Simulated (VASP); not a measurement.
# YSi2Ir2 (P4/nmm) in VASP: single point with PBEsol

Aim: the single point of YSi2Ir2 with PBEsol.

Everything below comes from runs of VASP 6.6.1. Logs are shortened: lines on timing, memory, paths and dates and some standing lists are left out, and cuts for length are marked.

### 1 The cell of the first run

The structure is tetragonal, space group P4/nmm (No. 129). The conventional cell has a = 4.090 Å, b = 4.090 Å, c = 9.773 Å, α = 90.00°, β = 90.00°, γ = 90.00°. Y (site symmetry 4mm) has 9 Ir at 3.11 to 3.66 Å and 9 Si at 3.13 to 3.76 Å and 4 Y at 4.09 Å within 4.1 Å. Si (site symmetry -4m2) has 4 Ir at 2.40 Å and 4 Si at 2.89 Å and 4 Y at 3.16 Å within 3.2 Å. Within 3.2 Å of Si (site symmetry 4mm) lie 5 Ir at 2.35 to 2.41 Å and 4 Y at 3.13 Å. Within 3.3 Å of Ir (site symmetry -4m2) lie 4 Si at 2.41 Å and 4 Ir at 2.89 Å and 4 Y at 3.21 Å. Ir (site symmetry 4mm) has 5 Si at 2.35 to 2.40 Å and 4 Y at 3.11 Å within 3.2 Å.

### 2 Single point, PBEsol

The input, INCAR:

```
ALGO = Normal
EDIFF = 1E-6
ENCUT = 520
GGA = PS
ISIF = 2
ISMEAR = 0
LASPH = T
LCHARG = F
LREAL = F
LWAVE = F
NBANDS = 48
NELM = 100
PREC = Accurate
SIGMA = 0.05
```

The input, KPOINTS:

```
k-points
0
Gamma
  12 12 6
```

The input, POSCAR:

```
YSi2Ir2
1.0
    4.0902009352      0.0000000000      0.0000000000
    0.0000000000      4.0902009352      0.0000000000
    0.0000000000      0.0000000000      9.7732436601
Y Si Ir
2 4 4
Direct
    0.5000000000      0.0000000000      0.2538054641
    0.0000000000      0.5000000000      0.7461945359
    0.0000000000      0.0000000000      0.5000000000
    0.5000000000      0.5000000000      0.5000000000
    0.5000000000      0.0000000000      0.8688584349
    0.0000000000      0.5000000000      0.1311415651
    0.0000000000      0.0000000000      0.0000000000
    0.5000000000      0.5000000000      0.0000000000
    0.5000000000      0.0000000000      0.6285548871
    0.0000000000      0.5000000000      0.3714451129
```

Potentials or basis: VASP PAW PBE potentials, release 64 (Y_sv, Si, Ir).

The run is started by

```bash
$ cat potpaw_PBE.64/Y_sv/POTCAR potpaw_PBE.64/Si/POTCAR potpaw_PBE.64/Ir/POTCAR > POTCAR
$ mpirun -np 1 vasp_std > vasp.out
```

OUTCAR:

```text
EDIFF = 1E-6
   ENCUT = 520
   GGA = PS
   ISIF = 2
   ISMEAR = 0
   LASPH = T
   LREAL = F
   NELM = 100
   PREC = Accurate

 ion  position               nearest neighbor table
   1  0.500  0.000  0.254-  10 3.11  10 3.11  10 3.11  10 3.11   6 3.13   6 3.13   6 3.13   6 3.13
                             4 3.16   3 3.16   4 3.16   3 3.16   7 3.21   8 3.21   7 3.21   8 3.21
   2  0.000  0.500  0.746-   9 3.11   9 3.11   9 3.11   9 3.11   5 3.13   5 3.13   5 3.13   5 3.13
                             3 3.16   3 3.16   4 3.16   4 3.16   8 3.21   8 3.21   7 3.21   7 3.21
   3  0.000  0.000  0.500-   9 2.40  10 2.40  10 2.40   9 2.40   4 2.89   4 2.89   4 2.89   4 2.89
                             1 3.16   2 3.16   2 3.16   1 3.16
   4  0.500  0.500  0.500-   9 2.40  10 2.40   9 2.40  10 2.40   3 2.89   3 2.89   3 2.89   3 2.89
                             2 3.16   1 3.16   2 3.16   1 3.16
   5  0.500  0.000  0.869-   9 2.35   8 2.41   7 2.41   8 2.41   7 2.41   2 3.13   2 3.13   2 3.13
                             2 3.13
   6  0.000  0.500  0.131-  10 2.35   8 2.41   7 2.41   7 2.41   8 2.41   1 3.13   1 3.13   1 3.13
                             1 3.13
   7  0.000  0.000  0.000-   5 2.41   6 2.41   6 2.41   5 2.41   8 2.89   8 2.89   8 2.89   8 2.89
                             1 3.21   2 3.21   2 3.21   1 3.21
   8  0.500  0.500  0.000-   5 2.41   6 2.41   5 2.41   6 2.41   7 2.89   7 2.89   7 2.89   7 2.89
                             2 3.21   1 3.21   2 3.21   1 3.21
   9  0.500  0.000  0.629-   5 2.35   4 2.40   3 2.40   4 2.40   3 2.40   2 3.11   2 3.11   2 3.11
                             2 3.11   1 3.66
  10  0.000  0.500  0.371-   6 2.35   4 2.40   3 2.40   3 2.40   4 2.40   1 3.11   1 3.11   1 3.11
                             1 3.11   2 3.66

  LATTYP: Found a simple tetragonal cell.
 ALAT       =     4.0902009352
 C/A-ratio  =     2.3894287383

  Lattice vectors:

 A1 = (   4.0902009352,   0.0000000000,   0.0000000000)
 A2 = (   0.0000000000,   4.0902009352,   0.0000000000)
 A3 = (   0.0000000000,   0.0000000000,   9.7732436601)

Analysis of symmetry for initial positions (statically):
=====================================================================
 Subroutine PRICEL returns:
 Original cell was already a primitive cell.

 Routine SETGRP: Setting up the symmetry group for a
 simple tetragonal supercell.

 Subroutine GETGRP returns: Found 16 space group operations
 (whereof  8 operations were pure point group operations)
 out of a pool of 16 trial point group operations.

The static configuration has the point symmetry D_2d.
 The point group associated with its full space group is D_4h.

Analysis of symmetry for dynamics (positions and initial velocities):
=====================================================================
 Subroutine PRICEL returns:
 Original cell was already a primitive cell.

 Routine SETGRP: Setting up the symmetry group for a
 simple tetragonal supercell.

 Subroutine GETGRP returns: Found 16 space group operations
 (whereof  8 operations were pure point group operations)
 out of a pool of 16 trial point group operations.

The dynamic configuration has the point symmetry D_2d.
 The point group associated with its full space group is D_4h.

 Subroutine INISYM returns: Found 16 space group operations
 (whereof  8 operations are pure point group operations),
 and found     1 'primitive' translations

----------------------------------------------------------------------------------------

                                     Primitive cell

  volume of cell :     163.5039

  direct lattice vectors                    reciprocal lattice vectors
     4.090200935  0.000000000  0.000000000     0.244486766  0.000000000  0.000000000
     0.000000000  4.090200935  0.000000000     0.000000000  0.244486766  0.000000000
     0.000000000  0.000000000  9.773243660     0.000000000  0.000000000  0.102320175

  length of vectors
     4.090200935  4.090200935  9.773243660     0.244486766  0.244486766  0.102320175

  position of ions in fractional coordinates (direct lattice)
     0.500000000  0.000000000  0.253805464
     0.000000000  0.500000000  0.746194536
     0.000000000  0.000000000  0.500000000
     0.500000000  0.500000000  0.500000000
     0.500000000  0.000000000  0.868858435
     0.000000000  0.500000000  0.131141565
     0.000000000  0.000000000  0.000000000
     0.500000000  0.500000000  0.000000000
     0.500000000  0.000000000  0.628554887
     0.000000000  0.500000000  0.371445113

  ion indices of the primitive-cell ions
   primitive index   ion index
                 1           1
                 2           2
                 3           3
                 4           4
                 5           5
                 6           6
                 7           7
                 8           8
                 9           9
                10          10

----------------------------------------------------------------------------------------

 KPOINTS: k-points

Automatic generation of k-mesh.
 Grid dimensions read from file:
 generate k-points for:   12   12    6

 Generating k-lattice:

  Cartesian coordinates                     Fractional coordinates (reciprocal lattice)
     0.020373897  0.000000000  0.000000000     0.083333333  0.000000000  0.000000000
     0.000000000  0.020373897  0.000000000     0.000000000  0.083333333  0.000000000
     0.000000000  0.000000000  0.017053362     0.000000000  0.000000000  0.166666667

  Length of vectors
     0.020373897  0.020373897  0.017053362

  Shift w.r.t. Gamma in fractional coordinates (k-lattice)
     0.000000000  0.000000000  0.000000000

 Subroutine IBZKPT returns following result:
 ===========================================

 Found    112 irreducible k-points:

 Following reciprocal coordinates:
            Coordinates               Weight
  0.000000  0.000000  0.000000      1.000000
  0.083333  0.000000  0.000000      4.000000
  0.166667  0.000000  0.000000      4.000000
  0.250000  0.000000  0.000000      4.000000
  0.333333  0.000000  0.000000      4.000000
  0.416667  0.000000  0.000000      4.000000
[... 16 lines left out ...]
  0.333333  0.333333  0.000000      4.000000
  0.416667  0.333333  0.000000      8.000000
 [... further k-points ...]
   k-points           NKPTS =    112   k-points in BZ     NKDIM =    112   number of bands    NBANDS=     48
   number of dos      NEDOS =    301   number of ions     NIONS =     10
   total plane-waves  NPLWV =  72000
   dimension x,y,z NGX =    30 NGY =   30 NGZ =   80
   dimension x,y,z NGXF=    60 NGYF=   60 NGZF=  160
   ions per type =               2   4   4
   NGX,Y,Z   is equivalent  to a cutoff of  12.19, 12.19, 13.61 a.u.
   NGXF,Y,Z  is equivalent  to a cutoff of  24.39, 24.39, 27.22 a.u.
 SYSTEM =  unknown system
   PREC   = accura    normal or accurate (medium, high low for compatibility)
   ISTART =      0    job   : 0-new  1-cont  2-samecut
   ICHARG =      2    charge: 1-file 2-atom 10-const
   ISPIN  =      1    spin polarized calculation?
   LNONCOLLINEAR =      F non collinear calculations
   LSORBIT =      F    spin-orbit coupling
   LASPH  =      T    aspherical Exc in radial PAW
   ENCUT  =  520.0 eV  38.22 Ry    6.18 a.u.   7.61  7.61 18.17*2*pi/ulx,y,z
   NELM   =    100;   NELMIN=  2; NELMDL= -5     # of ELM steps
   EDIFF  = 0.1E-05   stopping-criterion for ELM
   LREAL  =      F    real-space projection
   EDIFFG = 0.1E-04   stopping-criterion for IOM
   NSW    =      0    number of steps for IOM
   IBRION =     -1    ionic relax: 0-MD 1-quasi-New 2-CG
   NFREE  =      0    steps in history (QN), initial steepest desc. (CG)
   ISIF   =      2    stress and relaxation
   ISYM   =      2    0-nonsym 1-usesym 2-fastsym
   POTIM  = 0.5000    time-step for ionic-motion
   TEBEG  =    0.0;   TEEND  =   0.0 temperature during run
   PSTRESS=    0.0 pullay stress
   NELECT =      74.0000    total number of electrons
   NUPDOWN=      -1.0000    fix difference up-down
   EMIN   =  10.00;   EMAX   =-10.00  energy-range for DOS
   EFERMI =   0.00;   METHOD = LEGACY
   ISMEAR =     0;   SIGMA  =   0.05  broadening in eV -4-tet -1-fermi 0-gaus
   EFERMI_NEDOS =   21; number of points for ismear=-14 and -15
   IALGO  =     38    algorithm
   IMIX   =      4    mixing-type and parameters
     AMIX     =   0.40;   BMIX     =  1.00
     AMIX_MAG =   1.60;   BMIX_MAG =  1.00
  volume/ion in A,a.u.               =      16.35       110.34
  Fermi-wavevector in a.u.,A,eV,Ry     =   1.256925  2.375244 21.495310  1.579861
  Thomas-Fermi vector in A             =   2.390609
   LORBIT       =      0    0 simple, 1 ext, 2 COOP (PROOUT), +10 PAW based schemes
   GGA     = PS    functional components
   LHFCALC =     F    Hartree Fock is set to
   AEXX    =    0.0000 exact exchange contribution
   IVDW    =     0    specifies the selected vdW correction
   LEPSILON=     F    determine dielectric tensor
   LRPA    =     F    only Hartree local field effects (RPA)
 non-spin polarized calculation
 Gauss-broadening in eV      SIGMA  =   0.05
  energy-cutoff  :      520.00
  volume of cell :      163.50
 maximum number of plane-waves:      4428
   NGX = 15   NGY = 15   NGZ = 37

 number of electron      73.9999990 magnetization

 Free energy of the ion-electron system (eV)
  ---------------------------------------------------
  ext. energy  EPLUGINS =         0.00000000
  ---------------------------------------------------
  free energy    TOTEN  =       -86.96945225 eV

  energy without entropy =      -86.96533075  energy(sigma->0) =      -86.96739150

 E-fermi :   8.0517     XC(G=0): -12.0069

 val. band max:        8.0488945622   @ k =   0.2500   0.1667   0.0000
 cond. band min:       8.0539271323   @ k =   0.4167   0.1667   0.0000
 fundamental gap:      0.0050325701
 Fermi energy:         8.0517242480

 k-point     1 :       0.0000    0.0000    0.0000
  band No.  band energies     occupation
      1     -34.1509      2.00000
      2     -34.1504      2.00000
      3     -14.3045      2.00000
      4     -14.2810      2.00000
      5     -14.1557      2.00000
      6     -14.1557      2.00000
[... 1213 lines left out ...]
     47      12.7391      0.00000
     48      12.8589      0.00000

 [... further k-points ...]

------------------------ aborting loop because EDIFF is reached ----------------------------------------

  FORCE on cell =-STRESS in cart. coord.  units (eV):
  Direction    XX          YY          ZZ          XY          YZ          ZX
  --------------------------------------------------------------------------------------
  -------------------------------------------------------------------------------------
  Total        0.4394950      0.4394950      0.4078615      0.0000000      0.0000000     -0.0000000
  in kB        4.3066192      4.3066192      3.9966421      0.0000000      0.0000000     -0.0000000
  external PRESSURE =       4.2032935 kB  Pullay stress =       0.0000000 kB

 VOLUME and BASIS-vectors are now :
 -----------------------------------------------------------------------------
  energy-cutoff  :      520.00
  volume of cell :      163.50
      direct lattice vectors                 reciprocal lattice vectors
     4.090200935  0.000000000  0.000000000     0.244486766  0.000000000  0.000000000
     0.000000000  4.090200935  0.000000000     0.000000000  0.244486766  0.000000000
     0.000000000  0.000000000  9.773243660     0.000000000  0.000000000  0.102320175

 POSITION                                       TOTAL-FORCE (eV/Angst)
 -----------------------------------------------------------------------------------
      2.04510      0.00000      2.48050         0.000000      0.000000     -0.005703
      0.00000      2.04510      7.29274        -0.000000      0.000000      0.005703
      0.00000      0.00000      4.88662        -0.000000      0.000000      0.000000
      2.04510      2.04510      4.88662         0.000000     -0.000000      0.000000
      2.04510      0.00000      8.49157        -0.000000      0.000000     -0.025081
      0.00000      2.04510      1.28168         0.000000      0.000000      0.025081
      0.00000      0.00000      0.00000        -0.000000     -0.000000      0.000000
      2.04510      2.04510      0.00000        -0.000000      0.000000      0.000000
      2.04510      0.00000      6.14302        -0.000000     -0.000000      0.046112
      0.00000      2.04510      3.63022        -0.000000      0.000000     -0.046112
 -----------------------------------------------------------------------------------
    total drift:                                0.000000      0.000000      0.000000

  FREE ENERGIE OF THE ION-ELECTRON SYSTEM (eV)
  ---------------------------------------------------
  free  energy   TOTEN  =       -86.9694522504 eV

  energy  without entropy=      -86.9653307515  energy(sigma->0) =      -86.96739150
```

Run time: 15 min. Hardware: 1 thread of Intel Xeon Platinum 8488C (Sapphire Rapids), shared host; peak memory 0.81 GiB.

Results:

- Free energy: -86.9695 eV
- Pressure: 0.4 GPa
- Largest force: 0.046 eV/Å
- Band gap on the k mesh: zero (bands 37 and 38 overlap by 2.06 eV)

Forces in eV/Å, atoms in the order of the input:
```
Y    0.000  0.000 -0.006
Y    0.000  0.000  0.006
Si   0.000  0.000  0.000
Si   0.000  0.000  0.000
Si   0.000  0.000 -0.025
Si   0.000  0.000  0.025
Ir   0.000  0.000  0.000
Ir   0.000  0.000  0.000
Ir   0.000  0.000  0.046
Ir   0.000  0.000 -0.046
```

Levels at points of the mesh, in eV from the Fermi level:
```
           k point  band 32  band 33  band 34  band 35  band 36  band 37  band 38  band 39  band 40  band 41
(0.00, 0.00, 0.00)    -0.90    -0.68    -0.68    -0.01    -0.01     0.74     1.00     1.75     2.04     2.05
(0.50, 0.00, 0.00)    -2.54    -2.44    -2.44    -0.10    -0.10     0.13     0.13     0.78     0.78     2.80
(0.50, 0.50, 0.00)    -2.10    -1.99    -1.99    -1.61    -1.61    -1.19    -1.19    -1.05    -1.05     1.25
(0.00, 0.00, 0.50)    -0.72    -0.72    -0.49    -0.23    -0.23     0.49     0.74     1.23     2.08     2.24
(0.50, 0.00, 0.50)    -2.64    -2.13    -2.13    -0.86    -0.86     0.13     0.13     1.54     1.54     2.75
(0.50, 0.50, 0.50)    -2.43    -2.11    -2.11    -1.61    -1.61    -1.12    -1.12    -0.91    -0.91     1.24
```

Caveat: the PAW data sets were made with another functional, which shifts forces and pressure a little; spin-orbit coupling is left out, which moves the levels of the heavy elements.
